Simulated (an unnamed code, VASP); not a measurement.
# Cross-check of TaC between VASP and the unnamed code

Aim: how closely do two programs agree when they are given the same cell, functional and k mesh? The structure shown is the end of the unnamed-code relaxation below.

Method: plane waves, with VASP 6.6.1 beside it; LDA, in the unnamed code.

## Step 1: Set-up

It takes space group Immm (No. 71, orthorhombic). The conventional cell has a = 2.996 Å, b = 3.177 Å, c = 4.427 Å, α = 90.00°, β = 90.00°, γ = 90.00°. C has 6 Ta at 2.18 to 2.21 Å nearest. Nearest to Ta lie 6 C at 2.18 to 2.21 Å. Farther neighbours are not listed.

## Step 2: unnamed code: relaxation, LDA

The unnamed code runs on its PAW soft_1 files.

This run makes the geometry at which the two programs are then compared.

input.yaml

```yaml
crystal:
  lattice:
    - [-0.0584336964, 2.1770427027, 2.2117730037]
    - [2.1770427027, -0.0584336964, 2.2117730037]
    - [2.1186090063, 2.1186090063, 0.0]
  atoms:
    - { symbol: C, position: [0.5, 0.5, 0.5] }
    - { symbol: Ta, position: [0.0, 0.0, 0.0] }
  conventional_axes: [[0, 0, 1], [1, -1, 0], [1, 1, -1]]
kpoints:
  mp_grid: { grid: [16, 16, 16] }
hamiltonian:
  xc: lda
  pseudopotentials: { kind: paw, paw: { folder: soft_1 }, xc_functional: pbe }
scf:
  occupations: { method: methfessel_paxton, width: 0.2 }
output:
  forces: true
  stress: true
  eigenvalues: true
relax:
  adjacent_minimum: "off"
  f_tol: 0.001
  max_steps: 60
  cell: { stress_tol: 0.01, fix: [a, angles] }
```

The run is started by

```bash
> dft run input.yaml --threads 4 --pin off --max-ram 10240MiB --backend cpu --events-out ev --progress --plain --runs-dir out
```

Numbers of over 12 decimals in the logs are rounded to 6 here.

What it wrote:

```text
Engine: dft, aarch64-unknown-linux-gnu
Pseudopotentials: kind: paw
Pseudopotential: C, paw, valence charge 4, recommended cutoff 420 eV (normal), soft_1/C.paw
Pseudopotential: Ta, paw, valence charge 13, recommended cutoff 420 eV (normal), soft_1/Ta.paw
Functional definition: SPW92
  exchange = slater_x
  correlation = pw_c
Crystal: 2 atoms, lattice volume = 20.950 Å³
Basis set: ecut = 420 eV, 403 PW (Γ)
Bands: 13, of which v1, the nominal top of the filled ones, is band 9 counted from 1 (8 counted from 0)
Symmetry: 8 space group operations
Space group: Immm (ITA 71), of the structure as read, at distance tolerance 2.8e-5 Å
k-points: 621 of 4096
Non-local potential: C, projectors of the file, l = 0: 2, l = 1: 2, l = 2: 1
Non-local potential: Ta, projectors of the file, l = 0: 3, l = 1: 2, l = 2: 2, l = 3: 1
PAW form: soft (Blöchl's): semilocal exchange-correlation on the pseudo side does not see the compensation charge
PAW frozen core: C, regenerated for the run's functional, and the local potential with it (the file was generated under x = pbe(κ = 0.804, μ = 0.219515), c = pbe(β = 0.066725))
PAW frozen core: Ta, regenerated for the run's functional, and the local potential with it (the file was generated under x = pbe(κ = 0.804, μ = 0.219515), c = pbe(β = 0.066725))
PAW one-centre angular grid: C, 110 points (default); XC on 64 Gauss nodes
PAW one-centre angular grid: Ta, 590 points (default); XC on 64 Gauss nodes
Initial density: superposition of atomic densities (chi_scale 0.1, normalization cell, long waves kept (reshape's long-wave potential 0.00 eV rms))
Initial wavefunctions: pseudopotential atomic-orbital guess
Functional: x = slater, c = lda
SCF iter   1: F=—  HF=-9928.608955 eV  |F-HF|=—  |Δ(HF+E_count)|=         —  Δρ=1.13e-1  dr2=3.60e0  ethr=3.10e-3  ⟨swp⟩=5.0  Hψ=39581  notcnv=0
preconditioner: auto → none  [metal: Δε(μ)=0.016 eV  Ē_g=11.442 eV  σ=0.200 eV  W_gap=0.07  n_scr=8 (ndim 8)  ℏωp=24.3 eV  f_vac=0.000  D(μ)=0.58/eV (n_scr^D=0)  sad-step TF]
SCF iter   2: F=—  HF=-9928.120841 eV  |F-HF|=—  |Δ(HF+E_count)|=   4.88e-1  S|Δr|=    0.00e0  Δρ=7.67e-2  dr2=1.69e0  ethr=3.10e-3  ⟨swp⟩=1.9  Hψ=14368  notcnv=0  defer=155
SCF iter   3: F=—  HF=-9927.667912 eV  |F-HF|=—  |Δ(HF+E_count)|=   4.53e-1  S|Δr|=    0.00e0  Δρ=3.88e-3  dr2=1.31e-3  ethr=3.10e-3  ⟨swp⟩=2.2  Hψ=13437  notcnv=0  defer=155
SCF iter   4: F=—  HF=-9927.668714 eV  |F-HF|=—  |Δ(HF+E_count)|=   8.03e-4  S|Δr|=    0.00e0  Δρ=8.08e-4  dr2=6.41e-5  ethr=7.70e-6  ⟨swp⟩=2.1  Hψ=17305  notcnv=0  defer=141
SCF iter   5: F=—  HF=-9927.668769 eV  |F-HF|=—  |Δ(HF+E_count)|=   5.43e-5  S|Δr|=    0.00e0  Δρ=7.17e-5  dr2=5.64e-7  ethr=3.77e-7  ⟨swp⟩=2.4  Hψ=10416  notcnv=0  defer=141
SCF iter   6: F=-9927.668769 eV  HF=-9927.668769 eV  |F-HF|=1.62e-8  |Δ(HF+E_count)|=   8.37e-8  S|Δr|=    0.00e0  Δρ=9.50e-6  dr2=2.14e-8  ethr=5.88e-10  ⟨swp⟩=7.3  Hψ=39176  notcnv=0
SCF 1 converged in 6 iterations: F = -9927.668769 eV  dr2 = 2.14e-8
  greatest PAW one-centre occupation: 0.999 electrons in one spin orbital (limit 2), on the Ta atom at site 1 (counted from 0), in its partial waves of l = 0
relax step   1: F+E_penalty+E_count = -9927.66876865 eV  Δ(F+E_penalty+E_count) = +0.000e0 eV  max|allowed force component| = 3.550e-30 eV/Å  Δτ_max = 0.0000 Å  P = +10.094 GPa  Ω = 20.950 Å³  fix = [a, alpha, beta, gamma]  reactions: a +25.568 GPa  (6 SCF iters, dr2 threshold 1.00e-7 eV, accepted)
[...]
relax step   3: F+E_penalty+E_count = -9927.66975387 eV  Δ(F+E_penalty+E_count) = -3.887e-4 eV  max|allowed force component| = 9.861e-32 eV/Å  Δτ_max = 0.0000 Å  P = +7.865 GPa  Ω = 21.067 Å³  energy of the carried Pulay correction = -1.656e-4 eV  fix = [a, alpha, beta, gamma]  reactions: a +23.697 GPa  (4 SCF iters, dr2 threshold 2.00e-7 eV, accepted)
[...]
relax step   4: F+E_penalty+E_count = -9927.66975760 eV  Δ(F+E_penalty+E_count) = -3.728e-6 eV  max|allowed force component| = 6.311e-30 eV/Å  Δτ_max = 0.0000 Å  P = +7.902 GPa  Ω = 21.065 Å³  energy of the carried Pulay correction = -1.626e-4 eV  fix = [a, alpha, beta, gamma]  reactions: a +23.707 GPa  (3 SCF iters, dr2 threshold 2.42e-8 eV, accepted)
[...]
relax step   5: F+E_penalty+E_count = -9927.66992589 eV  Δ(F+E_penalty+E_count) = -1.683e-4 eV  max|allowed force component| = 6.311e-30 eV/Å  Δτ_max = 0.0000 Å  P = +7.913 GPa  Ω = 21.065 Å³  fix = [a, alpha, beta, gamma]  reactions: a +23.712 GPa  stress off target by 1.80e-2 GPa on what of the cell is left free  SCF on the basis re-selected at this cell (its energy is not comparable with the rows above)  (4 SCF iters)
[...]
relax step   6: F+E_penalty+E_count = -9927.66992507 eV  Δ(F+E_penalty+E_count) = +8.225e-7 eV  max|allowed force component| = 7.889e-31 eV/Å  Δτ_max = 0.0000 Å  P = +7.901 GPa  Ω = 21.066 Å³  energy of the carried Pulay correction = -8.537e-7 eV  fix = [a, alpha, beta, gamma]  reactions: a +23.703 GPa  (3 SCF iters, dr2 threshold 8.06e-10 eV, accepted)
[...]
relax step   7: F+E_penalty+E_count = -9927.66992560 eV  Δ(F+E_penalty+E_count) = -5.302e-7 eV  max|allowed force component| = 7.889e-31 eV/Å  Δτ_max = 0.0000 Å  P = +7.901 GPa  Ω = 21.066 Å³  fix = [a, alpha, beta, gamma]  reactions: a +23.703 GPa  stress off target by 5.46e-4 GPa on what of the cell is left free  SCF on the basis re-selected at this cell (its energy is not comparable with the rows above)  (3 SCF iters)
basis re-selected at this cell: Δ(F+E_penalty+E_count) = -5.302e-7 eV, ΔP = +0.000 GPa vs the last step (what re-selecting the basis moved, of the pressure what is left beyond the Pulay correction that the steps carried, after the strain that the cell walked since its last selection, with what the two solves' SCF thresholds leave and, on support functions, any second-order correction that the steps lacked; it is no m [...]
SCF converged after 3 iterations
Stability not checked: this state was not tested for a lower state beside it, because cold or Methfessel-Paxton smearing, or corrected tetrahedra, fill the levels in a way that the test cannot read (fill_not_monotonic; see scf.lower_state_search)
Free energy (F): -9927.669926 eV
Harris-Foulkes:  -9927.669926 eV  (|F-HF|=0.00e0)
Internal energy: -9927.671511 eV  (E = F + TS)
E sigma→0 (E₀):  -9927.670322 eV
Entropy (-TS):   0.001585 eV (0.792 meV/atom)
Fermi energy:    20.601694 eV
--- Per-component energies (eV) ---
  E_band       = -53.738037
  E_kinetic    = 484.528752
  E_local      = -522.723777  (includes V_loc(G=0)·N_el)
  E_nonlocal   = 18.978420
  E_hartree    = 188.502021
  E_xc         = -367.833121
  E_vxc        = -295.187888  (∫ρ·V_xc dr)
  E_paw        = -8150.462091  (= ΣΔE_a)
  E_vpaw       = -116.337692  (= ΣTr[D̂ρ^β])
  E_aug_tail   = 0.000116  (compensation charges beyond the density's cutoff)
  E_ewald      = -1578.983661
  E_core_change = 0.321830  (= ΣΔE_core)
  E_smearing   = 0.001585  (= −TS)
  E_closure    = -0.000000  (closes the sum)
  Σ components = -9927.669926   (vs F -9927.669926, Δ=0.00e0)
--- Forces (eV/Å), atoms counted from 1 ---
  atom   1  C      0.00000000     0.00000000    -0.00000000
  atom   2  Ta     0.00000000     0.00000000    -0.00000000
  max |Σ_I F_I| component: 3.16e-30 eV/Å
--- Stress (GPa, compression-positive) ---
       11.851825      11.851279      -0.000000
       11.851279      11.851825      -0.000000
       -0.000000      -0.000000       0.000055
  P = ⅓ Tr σ = 7.9012 GPa (79.012 kbar)
--- Band table (eV; the first three rows and the last of 621) ---
  k-point 0: bands = [... 5 lower, 18.7718, 18.9610, 19.7082, 19.9478, 20.0488, 20.4113, 21.2316, 21.4570]
  k-point 1: bands = [... 5 lower, 18.6214, 18.7310, 19.0685, 19.4701, 19.7102, 20.6517, 22.1662, 22.3211]
  k-point 2: bands = [... 5 lower, 17.7796, 17.7986, 18.1191, 19.5322, 19.8426, 21.0105, 23.5841, 23.7796]
  k-point 620: bands = [... 5 lower, 15.7799, 15.9590, 18.6435, 19.3203, 23.4408, 24.9866, 24.9881, 27.8817]
--- Relaxed structure (5 steps of the walk, 5 accepted, 2 SCFs on fresh bases) ---
  F+E_penalty+E_count = -9927.66992560 eV   max|allowed force component| = 7.889e-31 eV/Å   (the final SCF, on the basis selected at the relaxed cell)
  cell:  # Å, volume = 21.0658 Å³
    - [-0.063819, 2.182428, 2.213293]
    - [2.182428, -0.063819, 2.213293]
    - [2.1186090063, 2.1186090063, 1.4614920354601199e-19]
  atoms:
    - { symbol: C, position: [0.5, 0.5, 0.5] }
    - { symbol: Ta, position: [0, 0, 0] }
```

Run time: 18 s. Hardware: 4 threads of Arm Neoverse V1, shared host; peak memory 0.53 GiB.

Reading the cycles: dr2 is the Hartree energy of the density residual (eV), the measure of convergence; HF is the Harris–Foulkes estimate of the energy, which meets the free energy F at convergence.

## Step 3: VASP: single point, LDA, pair 1

The same cell, functional (in two slightly different forms), mesh and smearing now go to VASP, with its own data sets.

Lines of VASP's logs that name or quote its potential files are left out.

INCAR

```
SYSTEM = TaC
PREC = Accurate
ENCUT = 600
EDIFF = 1E-06
NELM = 120
ISMEAR = 1
SIGMA = 0.2
LREAL = .FALSE.
ALGO = Normal
GGA = PW92
NBANDS = 13
LASPH = .TRUE.
LORBIT = 11
LWAVE = .FALSE.
LCHARG = .FALSE.
ISIF = 2
GGA_COMPAT = .FALSE.
KPAR = 2
```

POSCAR

```
TaC
1.0
   -0.0638187938      2.1824278001      2.2132928040
    2.1824278001     -0.0638187938      2.2132928040
    2.1186090063      2.1186090063      0.0000000000
C Ta
1 1
Direct
    0.5000000000      0.5000000000      0.5000000000
    0.0000000000      0.0000000000      0.0000000000
```

KPOINTS

```
Automatic mesh
0
Gamma
16 16 16
0 0 0
```

The projector-augmented-wave data sets are C and Ta_pv (LDA family, release 64).

The run is started by

```bash
> mpirun -np 2 vasp_std
```

What it wrote:

```text
[banner, memory and clock lines left out]
running    2 mpi-ranks, on    1 nodes
 distrk:  each k-point on    1 cores,    2 groups
 distr:  one band on    1 cores,    1 groups

 POSCAR found type information on POSCAR C Ta
 POSCAR found :  2 types and       2 ions
|                                                                             |
|               ----> ADVICE to this user running VASP <----                  |
|                                                                             |
|     You enforced a specific xc type in the INCAR file but a different       |
|     [... a line on the potential file left out ...]
|     I HOPE YOU KNOW WHAT YOU ARE DOING!                                     |
|                                                                             |

 LDA part: xc-table for (Slater(with rela. corr.)+PW92), standard interpolation
 POSCAR, INCAR and KPOINTS ok, starting setup
 FFT: planning ... GRIDC
 FFT: planning ... GRID_SOFT
 FFT: planning ... GRID
 WAVECAR not read
 entering main loop
       N       E                     dE             d eps       ncg     rms          rms(c)
DAV:   1     0.863188041262E+02    0.86319E+02   -0.86612E+03 16154   0.127E+03
DAV:   2    -0.247038818776E+02   -0.11102E+03   -0.10602E+03 19029   0.319E+02
DAV:   3    -0.277038691414E+02   -0.30000E+01   -0.29644E+01 20035   0.467E+01
DAV:   4    -0.277264147115E+02   -0.22546E-01   -0.22528E-01 17756   0.434E+00
DAV:   5    -0.277265677029E+02   -0.15299E-03   -0.15299E-03 19991   0.332E-01    0.266E+01
DAV:   6    -0.243068282007E+02    0.34197E+01   -0.91587E+00 18908   0.273E+01    0.994E+00
DAV:   7    -0.242646948398E+02    0.42133E-01   -0.45577E-01 18876   0.531E+00    0.636E+00
DAV:   8    -0.242330171789E+02    0.31678E-01   -0.98806E-02 19211   0.222E+00    0.107E+00
DAV:   9    -0.242279791643E+02    0.50380E-02   -0.12993E-02 18851   0.712E-01    0.114E-01
DAV:  10    -0.242279600307E+02    0.19134E-04   -0.67215E-04 19645   0.312E-01    0.412E-02
DAV:  11    -0.242279170402E+02    0.42990E-04   -0.87395E-05 19351   0.810E-02    0.733E-03
DAV:  12    -0.242279175960E+02   -0.55581E-06   -0.75361E-06 18906   0.246E-02
   1 F= -.24227918E+02 E0= -.24228423E+02  d E =0.151719E-02
```

Hardware: 2 MPI ranks of Intel Xeon Platinum 8259CL at 2.50GHz (Skylake/Cascade Lake), shared host.

Parts of OUTCAR (step 3):

```text
ion  position               nearest neighbor table
   1  0.500  0.500  0.500-   2 2.18   2 2.18   2 2.18   2 2.18   2 2.21   2 2.21
   2  0.000  0.000  0.000-   1 2.18   1 2.18   1 2.18   1 2.18   1 2.21   1 2.21

  LATTYP: Found a body centered orthorhombic cell.
 ALAT       =     2.9961655901
 B/A-ratio  =     1.0602459384
 C/A-ratio  =     1.4774168766

 Subroutine GETGRP returns: Found  8 space group operations
 (whereof  8 operations were pure point group operations)

The static configuration has the point symmetry D_2h.

 Found    621 irreducible k-points:

   k-points           NKPTS =    621   k-points in BZ     NKDIM =    621   number of bands    NBANDS=     13

   dimension x,y,z NGX =    28 NGY =   28 NGZ =   24
   dimension x,y,z NGXF=    56 NGYF=   56 NGZF=   48

   ENCUT  =  600.0 eV  44.10 Ry    6.64 a.u.   6.21  6.21  5.98*2*pi/ulx,y,z

   NELECT =      15.0000    total number of electrons

 k-points in reciprocal lattice and weights: Automatic mesh
   0.00000000  0.00000000  0.00000000       0.000
   0.06250000 -0.00000000  0.00000000       0.001
   0.12500000 -0.00000000  0.00000000       0.001
   0.18750000 -0.00000000  0.00000000       0.001
   0.25000000 -0.00000000  0.00000000       0.001
   0.31250000  0.00000000  0.00000000       0.001
   0.37500000 -0.00000000  0.00000000       0.001
   0.43750000 -0.00000000  0.00000000       0.001
   0.50000000 -0.00000000  0.00000000       0.000
[...]
0.25000000  0.25000000  0.50000000       0.000
  -0.25000000  0.25000000  0.50000000       0.000

 average (electrostatic) potential at core
       1 -50.3939       2 -34.9680

 E-fermi :   8.8003

 k-point     1 :       0.0000    0.0000    0.0000
  band No.  band energies     occupation
    ...
      6       7.1428      2.00000
      7       7.8896      2.00000
      8       8.1746      2.00009
      9       8.2745      2.00128
     10       8.6387      1.98413
     11       9.4060     -0.00016
     12       9.6314     -0.00000
     13      16.2204      0.00000

 k-point     2 :       0.0625   -0.0000    0.0000
  band No.  band energies     occupation
    ...
      6       6.8327      2.00000
      7       7.5634      2.00000
      8       7.8769      2.00000
      9       8.2930      2.00197
     10       8.5731      2.06816
     11      10.2471     -0.00000
     12      10.5266     -0.00000
     13      16.4019      0.00000

 k-point     3 :       0.1250   -0.0000    0.0000
  band No.  band energies     occupation
    ...
      5       5.4746      2.00000
      6       6.0285      2.00000
      7       6.6293      2.00000
      8       7.9593      2.00000
      9       8.5067      2.05813
     10       9.0778     -0.06443
     11      11.6250     -0.00000
     12      11.9057     -0.00000
     13      16.8858      0.00000

  Total        1.7510409      1.7510409      0.1850071      1.5535014      0.0000000      0.0000000
  in kB      133.1771635    133.1771635     14.0708968    118.1530997      0.0000000      0.0000000
  external PRESSURE =      93.4750746 kB  Pullay stress =       0.0000000 kB

  energy-cutoff  :      600.00
  volume of cell :       21.07
      direct lattice vectors                 reciprocal lattice vectors
    -0.063818794  2.182427800  2.213292804    -0.222593548  0.222593548  0.225907751
     2.182427800 -0.063818794  2.213292804     0.222593548 -0.222593548  0.225907751
     2.118609006  2.118609006  0.000000000     0.236003906  0.236003906 -0.225907751

 POSITION                                       TOTAL-FORCE (eV/Angst)
 -----------------------------------------------------------------------------------
      2.11861      2.11861      2.21329        -0.000000      0.000000      0.000000
      0.00000      0.00000      0.00000         0.000000     -0.000000     -0.000000
 -----------------------------------------------------------------------------------
    total drift:                                0.000000      0.000000      0.000000

  FREE ENERGIE OF THE ION-ELECTRON SYSTEM (eV)
  ---------------------------------------------------
  free  energy   TOTEN  =       -24.2279175960 eV

  energy  without entropy=      -24.2294347814  energy(sigma->0) =      -24.22842332

 total charge
# of ion       s       p       d       tot
------------------------------------------
    1        0.863   1.620   0.000   2.483
    2        0.315   6.302   2.494   9.111
--------------------------------------------------
tot          1.178   7.922   2.494  11.594

[... 3 further parts left out ...]
```

The run ends at a pressure of 9.35 GPa.

## Step 4: Differences

Known differences besides the potentials themselves: the data sets hold 17 valence electrons in the unnamed code (on its PAW soft_1 files) and 15 in VASP; the cutoff is 420 eV in the unnamed code and 600 eV in VASP; VASP's log shows a relativistic correction to its local exchange, the unnamed code's none; the unnamed code's pressure holds a Pulay correction, VASP's none. Total energies have different zeros and are not compared.

The two programs side by side:

```csv
quantity,unnamed code,VASP,difference
pressure (GPa),7.90,9.35,-1.45
```

## Step 5: Other set-ups

Further runs change the set-up of one program: the unnamed code's method, potentials or start, or VASP's data sets, cutoff or form of LDA. The table gives that difference for each run.

```csv
run,pressure (GPa)
as above,-1.4
VASP with the data sets C and Ta_sv_GW,-0.76
```

## Step 6: unnamed code: relaxation, LDA

This run makes the geometry at which the two programs are then compared. The cell compared in this pair holds 21.72 Å³, against 21.07 Å³ for the pair before.

The structure compared here is the end of the unnamed-code relaxation.

Edit input.yaml of step 2 so:

```diff
@@ -2,5 +2,5 @@
   lattice:
-    - [-0.0584336964, 2.1770427027, 2.2117730037]
-    - [2.1770427027, -0.0584336964, 2.2117730037]
-    - [2.1186090063, 2.1186090063, 0.0]
+    - [0.0263674497, 2.2246546194, 2.2052024598]
+    - [2.2246546194, 0.0263674497, 2.2052024598]
+    - [2.2510220691, 2.2510220691, 0.0]
   atoms:
```

The run is started by

```bash
> dft run input.yaml --threads 4 --pin off --max-ram 10240MiB --backend cpu --events-out ev --progress --plain --runs-dir out
```

What it wrote:

```text
[...]
Crystal: 2 atoms, lattice volume = 21.824 Å³
Basis set: ecut = 420 eV, 419 PW (Γ)
Bands: 13, of which v1, the nominal top of the filled ones, is band 9 counted from 1 (8 counted from 0)
Symmetry: 8 space group operations
[...]
k-points: 621 of 4096
[...]
k-point 620: bands = [... 5 lower, 15.2726, 15.4692, 18.0277, 18.3443, 22.6142, 24.0991, 24.1120, 27.0309]
--- Relaxed structure (5 steps of the walk, 5 accepted, 2 SCFs on fresh bases) ---
[...]
cell:  # Å, volume = 21.7233 Å³
    - [0.030572, 2.220450, 2.203411]
    - [2.220450, 0.030572, 2.203411]
    - [2.2510220691, 2.2510220691, 0.0]
  atoms:
    - { symbol: C, position: [0.5, 0.5, 0.5] }
    - { symbol: Ta, position: [0, 0, 0] }
[key lines of the parts left out:]
SCF converged after 4 iterations
Free energy (F): -9927.719060 eV
Fermi energy:    19.904379 eV
P = ⅓ Tr σ = -3.6097 GPa (-36.097 kbar)
```

Elapsed: 18 s, on 4 threads of Arm Neoverse V1, shared host; peak memory 0.53 GiB.

(Continued in part 2 of 2.)

[Lines on the potential files, build, host, timing and source positions are cut from VASP's logs without a mark.]

[Logs are printed without paths, hosts, clocks, repeated set-up lines and the standing remarks that a program may print on its own settings, such as how far it seeks lower states.]

[Hosts, paths, dates, database ids (printed as entryN), source tags and the programs' standing remarks are cut or masked in the printed files.]

[VASP runs that did not converge can be left out without a line of their own.]
